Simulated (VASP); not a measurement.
# Hf7AlO15 (a cell with a defect) in VASP: notebook, part 2 of 2

VASP 6.6.1. Earlier steps stand in the parts before.

**3. Single point, PBE**

Contents of INCAR:

```
SYSTEM = Hf7AlO15
  PREC = Accurate
  ENCUT = 520
  EDIFF = 1E-6
  ISMEAR = -1
  SIGMA = 0.01
  LREAL = .FALSE.
  LASPH = .TRUE.
  NELM = 120
  ALGO = Normal
  ISIF = 2
  LWAVE = .FALSE.
  LCHARG = .FALSE.
  GGA = PE
  NELECT = 162.0
  NBANDS = 98
  GGA_COMPAT = .FALSE.
```

Contents of KPOINTS:

```
Automatic mesh
0
G
  1 1 1
  0 0 0
```

Contents of POSCAR:

```
Hf7AlO15
1.0
    0.0000000000      5.0697034800      5.1017273300
    5.2943205200      0.0000000000      5.1017273300
    5.2943205200      5.0697034800      0.0000000000
Hf Al O
7 1 15
Direct
    0.2287251668      0.0078141310      0.0290060803
    0.2474758595      0.4888806247      0.9917747248
    0.7546166845      0.9740809564      0.4881688206
    0.2262481909      0.0206775890      0.5005962911
    0.7227874510      0.5087797406     -0.0045097422
    0.2508148995      0.4907164986      0.4746600744
    0.7523816474      1.0259779969      0.9439288043
    0.6850647568      0.4952513617      0.6067782525
    0.0254219843      0.3538550477      0.0477073420
    0.5603418739      0.8092303412      0.5127364672
    0.4058110018      0.4733073261      0.6620680213
    0.8966967891      0.9930274899      0.1487866442
    0.1845992999      0.3506715649      0.3297793043
    0.6670063302      0.8505814395      0.8547327677
    0.3519169435      0.6633317487      0.1178880479
    0.8459960169      0.2001520139      0.6080706813
    0.1001033879      0.8622894808      0.4263550156
    0.5994395662      0.3695179418      0.9199009693
    0.4120256728      0.0540558808      0.1401622433
    0.8997813340      0.5462453786      0.6460437879
    0.2633988873      0.1346790319      0.7022810621
    0.0759423888      0.8054822168      0.8490111156
    0.6012672577      0.3024905682      0.3376622120
```

Potentials or basis: VASP PAW PBE potentials, release 64 (Hf_pv, Al, O).

Command:

```
> cat potpaw_PBE.64/Hf_pv/POTCAR potpaw_PBE.64/Al/POTCAR potpaw_PBE.64/O/POTCAR > POTCAR
> mpirun -np 1 vasp_gam > vasp.out
```

OUTCAR:

```text
SYSTEM = Hf7AlO15
   PREC = Accurate
   ENCUT = 520
   EDIFF = 1E-6
   ISMEAR = -1
   LREAL = .FALSE.
   LASPH = .TRUE.
   NELM = 120
   ISIF = 2
   GGA = PE
   NELECT = 162.0

 ion  position               nearest neighbor table
   1  0.229  0.008  0.029-  21 2.00  15 2.06  19 2.07  12 2.14   9 2.27  17 2.36  14 2.63   3 3.43
                             2 3.47   6 3.48   4 3.50   7 3.57   5 3.66   5 3.69   7 3.70   6 3.75
   2  0.247  0.489  0.992-  22 1.98  13 2.03   9 2.05  18 2.11  11 2.15  15 2.43  19 2.59   8 3.04
                             1 3.47   5 3.51   4 3.52   6 3.56   7 3.57   4 3.69   5 3.69   6 3.77
   3  0.755  0.974  0.488-  23 2.01  17 2.08  12 2.13  10 2.16  14 2.19  20 2.55  16 2.67   8 3.40
                             1 3.43   5 3.51   7 3.55   6 3.59   4 3.60   4 3.62   5 3.70   6 3.74
[... 341 lines left out ...]
  external PRESSURE =     -61.7216215 kB  Pullay stress =       0.0000000 kB

 VOLUME and BASIS-vectors are now :
 -----------------------------------------------------------------------------
  energy-cutoff  :      520.00
  volume of cell :      273.87
      direct lattice vectors                 reciprocal lattice vectors
     0.000000000  5.069703480  5.101727330    -0.094440825  0.098625097  0.098006022
     5.294320520  0.000000000  5.101727330     0.094440825 -0.098625097  0.098006022
     5.294320520  5.069703480  0.000000000     0.094440825  0.098625097 -0.098006022

 POSITION                                       TOTAL-FORCE (eV/Angst)
 -----------------------------------------------------------------------------------
      0.19494      1.30662      1.20676         0.021904      0.017101     -0.050873
      7.83906      6.28263      3.75669        -0.049282      0.040818     -0.010984
      7.74162      6.30055      8.81934        -0.068441     -0.021544      0.040974
      2.75979      3.68489      1.25975         0.056001     -0.032663      0.030522
      7.96409      8.71116      6.28312        -0.061484     -0.058671     -0.077073
      5.11101      3.67794      3.78309        -0.100339     -0.010797     -0.029069
[... 15 lines left out ...]
      8.75942      4.68924      4.49679        -0.000936      0.006971     -0.012855
      3.38917      4.76009      4.61073        -0.023135     -0.007589     -0.010830
 -----------------------------------------------------------------------------------
    total drift:                               -0.000662     -0.000523      0.000376

  FREE ENERGIE OF THE ION-ELECTRON SYSTEM (eV)
  ---------------------------------------------------
  free  energy   TOTEN  =      -229.5186270469 eV

  energy  without entropy=     -229.5186270469  energy(sigma->0) =     -229.51862705
```

OSZICAR:

```text
N       E                     dE             d eps       ncg     rms          rms(c)
DAV:   1     0.157298301467E+04    0.15730E+04   -0.10487E+05   196   0.174E+03
DAV:   2    -0.131299937949E+03   -0.17043E+04   -0.16440E+04   262   0.479E+02
DAV:   3    -0.267672618483E+03   -0.13637E+03   -0.13548E+03   224   0.121E+02
DAV:   4    -0.270688377266E+03   -0.30158E+01   -0.30049E+01   232   0.197E+01
DAV:   5    -0.270751686522E+03   -0.63309E-01   -0.63235E-01   224   0.270E+00    0.135E+02
DAV:   6    -0.230137385653E+03    0.40614E+02   -0.22073E+02   224   0.438E+01    0.114E+02
DAV:   7    -0.229621360344E+03    0.51603E+00   -0.12104E+01   232   0.126E+01    0.689E+01
DAV:   8    -0.229589988177E+03    0.31372E-01   -0.14465E+00   256   0.481E+00    0.139E+01
DAV:   9    -0.229513725633E+03    0.76263E-01   -0.32868E-01   224   0.250E+00    0.473E+00
DAV:  10    -0.229518922911E+03   -0.51973E-02   -0.81771E-02   240   0.960E-01    0.644E-01
DAV:  11    -0.229516970712E+03    0.19522E-02   -0.19161E-02   224   0.626E-01    0.817E-01
DAV:  12    -0.229518196685E+03   -0.12260E-02   -0.57273E-03   216   0.255E-01    0.137E-01
DAV:  13    -0.229518416031E+03   -0.21935E-03   -0.72230E-04   224   0.934E-02    0.136E-01
DAV:  14    -0.229518595988E+03   -0.17996E-03   -0.22564E-04   216   0.466E-02    0.507E-02
DAV:  15    -0.229518618027E+03   -0.22039E-04   -0.36820E-05   248   0.237E-02    0.398E-02
DAV:  16    -0.229518624121E+03   -0.60941E-05   -0.12020E-05   200   0.104E-02    0.213E-02
DAV:  17    -0.229518626827E+03   -0.27065E-05   -0.37039E-06   184   0.635E-03    0.111E-02
DAV:  18    -0.229518627047E+03   -0.21954E-06   -0.14256E-06   168   0.394E-03
   1 F= -.22951863E+03 E0= -.22951863E+03  d E =-.433704E-14
```

stdout:

```text
POSCAR found type information on POSCAR HfAlO
 POSCAR found :  3 types and      23 ions
 scaLAPACK will be used
 -----------------------------------------------------------------------------
|                                                                             |
|                                                                             |
|     You have a (more or less) 'large supercell' and for larger cells it     |
|     might be more efficient to use real-space projection operators.         |
|     Therefore, try LREAL= Auto in the INCAR file.                           |
|     Mind: For very accurate calculation, you might also keep the            |
|     reciprocal projection scheme (i.e. LREAL=.FALSE.).                      |
|                                                                             |
 -----------------------------------------------------------------------------

 LDA part: xc-table for (Slater+PW92), standard interpolation
 POSCAR, INCAR and KPOINTS ok, starting setup
 FFT: planning ... GRIDC
 FFT: planning ... GRID_SOFT
 FFT: planning ... GRID
 WAVECAR not read
 entering main loop
 the old and the new charge density differ
 old charge density:   163.00000 new  162.00000
    0.135E+02
```

It took 63 s on 1 thread of AMD EPYC (Zen 3), shared host; peak memory 0.36 GiB.

What came out:

- Free energy: -229.5186 eV
- Largest force: 0.167 eV/Å

Forces on the atoms (eV/Å):
```
Hf   0.022  0.017 -0.051
Hf  -0.049  0.041 -0.011
Hf  -0.068 -0.022  0.041
Hf   0.056 -0.033  0.031
Hf  -0.061 -0.059 -0.077
Hf  -0.100 -0.011 -0.029
Hf  -0.011 -0.052  0.066
Al   0.007  0.000 -0.002
O   -0.008 -0.039  0.053
O    0.111 -0.068  0.063
O    0.048 -0.086 -0.094
O    0.018 -0.003  0.024
O   -0.051  0.050  0.028
O   -0.033  0.043  0.029
O    0.053  0.034  0.025
O   -0.038  0.141 -0.081
O    0.023 -0.042  0.012
O    0.063  0.042 -0.038
O   -0.033 -0.043 -0.017
O    0.053  0.085  0.078
O    0.023  0.005 -0.024
O   -0.001  0.007 -0.013
O   -0.023 -0.008 -0.011
```

Caveat: the k points lie up to 1.06 Å⁻¹ apart, too coarse for converged energies, forces and pressures; the cell carries a net charge on a neutralising background, which shifts energy and pressure; the cell is charged against a uniform background, so pressure and absolute levels hang on convention; spin-orbit coupling is left out, which moves the levels of the heavy elements.

**4. Single point, PBE**

Contents of INCAR:

```
SYSTEM = Hf7AlO15
PREC = Accurate ; ENCUT = 520
EDIFF = 1E-6 ; ISMEAR = -1
SIGMA = 0.01 ; LREAL = .FALSE.
LASPH = .TRUE. ; NELM = 120
ALGO = Normal ; ISIF = 2
LWAVE = .FALSE. ; LCHARG = .TRUE.
GGA = PE ; LELF = .TRUE.
LVHAR = .TRUE. ; NELECT = 162.0
NBANDS = 98 ; GGA_COMPAT = .FALSE.
```

KPOINTS is that of step 3.

Contents of POSCAR:

```
Hf7AlO15
1.0
    0.0000000000      5.0697034800      5.1017273300
    5.2943205200      0.0000000000      5.1017273300
    5.2943205200      5.0697034800      0.0000000000
Hf Al O
7 1 15
Direct
    0.2287251325      0.0078140760      0.0290060642
    0.2474758363      0.4888806467      0.9917747011
    0.7546166619      0.9740809770      0.4881687829
    0.2262481550      0.0206775441      0.5005962815
    0.7227874799      0.5087797642     -0.0045097618
    0.2508148503      0.4907164889      0.4746601327
    0.7523816869      1.0259780224      0.9439286894
    0.6850647524      0.4952513198      0.6067782097
    0.0254220676      0.3538550484      0.0477072952
    0.5603418851      0.8092303372      0.5127364730
    0.4058109296      0.4733073389      0.6620680788
    0.8966968256      0.9930274821      0.1487865784
    0.1845992625      0.3506715909      0.3297792997
    0.6670063067      0.8505815337      0.8547326960
    0.3519168908      0.6633317532      0.1178880856
    0.8459959594      0.2001520109      0.6080707456
    0.1001034931      0.8622894261      0.4263549888
    0.5994395559      0.3695178552      0.9199010721
    0.4120257397      0.0540558594      0.1401622216
    0.8997812904      0.5462454193      0.6460438170
    0.2633989578      0.1346789965      0.7022810501
    0.0759424113      0.8054822272      0.8490111034
    0.6012672574      0.3024905690      0.3376621557
```

Command:

```
> cat potpaw_PBE.64/Hf_pv/POTCAR potpaw_PBE.64/Al/POTCAR potpaw_PBE.64/O/POTCAR > POTCAR
> mpirun -np 1 vasp_gam > vasp.out
```

It took 62 s on 1 thread of Intel Xeon 8481C, shared host; peak memory 0.4 GiB.

It converged, with:

```yaml
Free_energy: -229.5186 eV
Largest_force: 0.167 eV/Å
```

Forces in eV/Å, atoms in the order of the input:
```
Hf   0.022  0.017 -0.051
Hf  -0.049  0.041 -0.011
Hf  -0.068 -0.022  0.041
Hf   0.056 -0.033  0.031
Hf  -0.061 -0.059 -0.077
Hf  -0.100 -0.011 -0.029
Hf  -0.011 -0.052  0.066
Al   0.007  0.000 -0.002
O   -0.008 -0.039  0.053
O    0.111 -0.068  0.063
O    0.048 -0.086 -0.094
O    0.018 -0.003  0.024
O   -0.051  0.050  0.028
O   -0.033  0.043  0.029
O    0.053  0.034  0.025
O   -0.038  0.141 -0.081
O    0.023 -0.042  0.012
O    0.063  0.042 -0.038
O   -0.033 -0.043 -0.017
O    0.053  0.085  0.078
O    0.023  0.005 -0.024
O   -0.001  0.007 -0.013
O   -0.023 -0.008 -0.011
```

Levels at points of the mesh, in eV from the Fermi level:
```csv
k point,band 78,band 79,band 80,band 81,band 82,band 83,band 84,band 85
"(0.00, 0.00, 0.00)",-0.89,-0.78,-0.41,-0.33,3.25,4.07,4.22,4.59
```

Caveat: the k points lie up to 1.06 Å⁻¹ apart, too coarse for converged energies, forces and pressures; the cell carries a net charge on a neutralising background, which shifts energy and pressure; the cell is charged against a uniform background, so pressure and absolute levels hang on convention; spin-orbit coupling is left out, which moves the levels of the heavy elements.
